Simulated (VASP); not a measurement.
# SnS2 (Berndtite): what moves the LDA gap besides the functional, part 2 of 2

Aim: test what besides the functional moves the gap of SnS2 (Berndtite). The starting structure is a cell with measured lattice constants from the literature and the atomic positions of a Crystallography Open Database entry. The atoms were first relaxed with LDA in that cell, in a run that isn't shown, and the relaxed structure is the one below.

VASP 6.6.1.

Results so far: reference 1.270 eV; cell and atoms relaxed by LDA 1.107 eV; no band path 1.295 eV.

**5. Bands with a cutoff of 500 eV (continued)**

Level of this step: LDA; plane waves and PAW (Sn_d, S) (VASP).

Parts of OUTCAR (step 5):

```text
  Total       -0.4500468     -0.4500468     -0.3776710     -0.0000000      0.0000000      0.0000000
  in kB      -10.6300099    -10.6300099     -8.9205088     -0.0000000      0.0000000      0.0000000
  external PRESSURE =     -10.0601762 kB  Pullay stress =       0.0000000 kB

 POSITION                                       TOTAL-FORCE (eV/Angst)
 -----------------------------------------------------------------------------------
      0.00000      0.00000      0.00000        -0.000000      0.000000      0.000000
      1.82280      1.05239      4.42784         0.000000     -0.000000      0.004545
     -0.00000      2.10479      1.46556        -0.000000      0.000000     -0.004545
 -----------------------------------------------------------------------------------
    total drift:                               -0.000000      0.000000      0.000000

  FREE ENERGIE OF THE ION-ELECTRON SYSTEM (eV)
  ---------------------------------------------------
  free  energy   TOTEN  =       -15.0644856406 eV

  energy  without entropy=      -15.0644856406  energy(sigma->0) =      -15.06448564

[... 1 part as in an earlier step ...]

[... 2 further parts left out ...]
[key lines of the parts left out:]
E-fermi :   4.7436
```

With a cutoff of 500 eV the gap is 1.270 eV, +0.000 eV from the reference.

**6. Bands with a 9×9×6 mesh**

Against step 2 the input has a 9×9×6 mesh.

File INCAR:

```
SYSTEM = SnS2
PREC = Accurate
ENCUT = 350
EDIFF = 1E-06
NELM = 100
ISMEAR = 0
SIGMA = 0.03
LREAL = .FALSE.
ALGO = Normal
GGA = CA
NBANDS = 26
LORBIT = 11
LWAVE = .FALSE.
LCHARG = .FALSE.
KPAR = 4
LASPH = .TRUE.
```

File POSCAR:

```
SnS2
1.0
    3.6455999082      0.0000000000      0.0000000000
   -1.8227999541      3.1571821325      0.0000000000
    0.0000000000      0.0000000000      5.8934000000
Sn S
1 2
Direct
    0.0000000000      0.0000000000      0.0000000000
    0.6666666667      0.3333333333      0.7513221117
    0.3333333333      0.6666666667      0.2486778883
```

File KPOINTS:

```
Automatic mesh
0
Gamma
9 9 6
0 0 0
```

File KPOINTS_OPT:

```
Line mode
10
Line-mode
Reciprocal
  0.00000000   0.00000000   0.00000000 GAMMA
  0.50000000   0.00000000   0.00000000 M

  0.50000000   0.00000000   0.00000000 M
  0.33333333   0.33333333   0.00000000 K

  0.33333333   0.33333333   0.00000000 K
  0.00000000   0.00000000   0.00000000 GAMMA

  0.00000000   0.00000000   0.00000000 GAMMA
  0.00000000   0.00000000   0.50000000 A

  0.00000000   0.00000000   0.50000000 A
  0.50000000   0.00000000   0.50000000 L

  0.50000000   0.00000000   0.50000000 L
  0.33333333   0.33333333   0.50000000 H

  0.33333333   0.33333333   0.50000000 H
  0.00000000   0.00000000   0.50000000 A

  0.50000000   0.00000000   0.50000000 L
  0.50000000   0.00000000   0.00000000 M

  0.33333333   0.33333333   0.00000000 K
  0.33333333   0.33333333   0.50000000 H
```

The projector-augmented-wave data sets are Sn_d and S (LDA family, release 64).

On the command line:

```bash
mpirun -np 4 vasp_std
```

The log of the run:

```text
[... set-up lines as in an earlier step ...]
 entering main loop
       N       E                     dE             d eps       ncg     rms          rms(c)
DAV:   1     0.176236718329E+03    0.17624E+03   -0.92046E+03  3530   0.923E+02
DAV:   2     0.613218622002E+01   -0.17010E+03   -0.15910E+03  3476   0.295E+02
DAV:   3    -0.148911247872E+02   -0.21023E+02   -0.20705E+02  3960   0.876E+01
DAV:   4    -0.155685333209E+02   -0.67741E+00   -0.67636E+00  3962   0.169E+01
[...]
DAV:  10    -0.150624979968E+02    0.42434E-05   -0.24588E-04  3936   0.824E-02    0.647E-02
DAV:  11    -0.150624990968E+02   -0.11000E-05   -0.18911E-05  3786   0.244E-02    0.135E-02
DAV:  12    -0.150624986934E+02    0.40341E-06   -0.13235E-06  2552   0.683E-03
   1 F= -.15062499E+02 E0= -.15062499E+02  d E =-.450674E-24
 Start KPOINTS_OPT (optional k-point list driver)
k-point batch [1-62\90]
       N       E                     dE             ncg
DAV:   1     0.171470538909E+04   -0.29164E+05     3522
DAV:   2    -0.901497786143E+04   -0.10730E+05     3536
DAV:   3    -0.103605599887E+05   -0.13456E+04     3982
DAV:   4    -0.104041266629E+05   -0.43567E+02     3924
DAV:   5    -0.104052580992E+05   -0.11314E+01     4486
DAV:   6    -0.104052848972E+05   -0.26798E-01     4068
DAV:   7    -0.104052865555E+05   -0.16583E-02     4908
DAV:   8    -0.104052865767E+05   -0.21285E-04     3384
DAV:   9    -0.104052865776E+05   -0.87571E-06     3064
k-point batch [63-90\90]
       N       E                     dE             ncg
DAV:   1     0.157595232185E+05   -0.18757E+05     1596
DAV:   2     0.109714605531E+05   -0.47881E+04     1636
DAV:   3     0.103855578998E+05   -0.58590E+03     1786
DAV:   4     0.103669388980E+05   -0.18619E+02     1770
DAV:   5     0.103664492689E+05   -0.48963E+00     2016
DAV:   6     0.103664358524E+05   -0.13416E-01     1840
DAV:   7     0.103664350453E+05   -0.80708E-03     2230
DAV:   8     0.103664350392E+05   -0.61077E-05     1566
DAV:   9     0.103664350388E+05   -0.39376E-06     1358
```

Wall time 8.6 s (4 MPI ranks of Intel Xeon 6975P-C (Granite Rapids), shared host); peak memory 0.76 GiB.

Parts of OUTCAR (step 6):

```text
  Total       -0.5021268     -0.5021268     -0.4338132      0.0000000      0.0000000      0.0000000
  in kB      -11.8601283    -11.8601283    -10.2465767      0.0000000      0.0000000      0.0000000
  external PRESSURE =     -11.3222778 kB  Pullay stress =       0.0000000 kB

 POSITION                                       TOTAL-FORCE (eV/Angst)
 -----------------------------------------------------------------------------------
      0.00000      0.00000      0.00000         0.000000     -0.000000      0.000000
      1.82280      1.05239      4.42784        -0.000000      0.000000      0.002275
     -0.00000      2.10479      1.46556         0.000000      0.000000     -0.002275
 -----------------------------------------------------------------------------------
    total drift:                               -0.000000      0.000000      0.000000

  FREE ENERGIE OF THE ION-ELECTRON SYSTEM (eV)
  ---------------------------------------------------
  free  energy   TOTEN  =       -15.0624986934 eV

  energy  without entropy=      -15.0624986934  energy(sigma->0) =      -15.06249869

[... 1 part as in an earlier step ...]

[... 2 further parts left out ...]
[key lines of the parts left out:]
E-fermi :   4.7501
```

With a 9×9×6 mesh the gap is 1.238 eV, -0.032 eV from the reference.

**7. The runs compared**

| run | gap (eV) | change (eV) | core minutes |
| --- | --- | --- | --- |
| reference | 1.27 | - | 0.52 |
| cell and atoms relaxed by LDA | 1.107 | -0.163 | 0.56 |
| no band path | 1.295 | 0.025 | 0.213 |
| a cutoff of 500 eV | 1.27 | 0.0 | 1.0 |
| a 9×9×6 mesh | 1.238 | -0.032 | 0.573 |

Core minutes are wall time times ranks of the run shown, on a shared host.

**8. Summary of results**

| Quantity | Value |
| --- | --- |
| reference gap | 1.270 eV |
| gap with cell and atoms relaxed by LDA | 1.107 eV |
| gap with no band path | 1.295 eV |
| gap with a cutoff of 500 eV | 1.270 eV |
| gap with a 9×9×6 mesh | 1.238 eV |

In words: Among the runs that read a gap along the path, the one with cell and atoms relaxed by LDA moves it most, by -0.163 eV. On finer settings it changes by +0.000 eV with a cutoff of 500 eV and -0.032 eV with a 9×9×6 mesh, not denser along every axis. Read on the mesh alone, without a band path, the gap comes out +0.025 eV from the reference: such a gap is an upper bound, and here at least one band edge lies off the mesh points. The functional's own error isn't tested here. Further runs on this material are not shown.

[Lines on the potential files, build, host, timing and source positions are cut from VASP's logs without a mark.]

[Logs are printed without paths, hosts, clocks, repeated set-up lines and the standing remarks that a program may print on its own settings, such as how far it seeks lower states.]

[Hosts, paths, dates, database ids (printed as entryN), source tags and the programs' standing remarks are cut or masked in the printed files.]
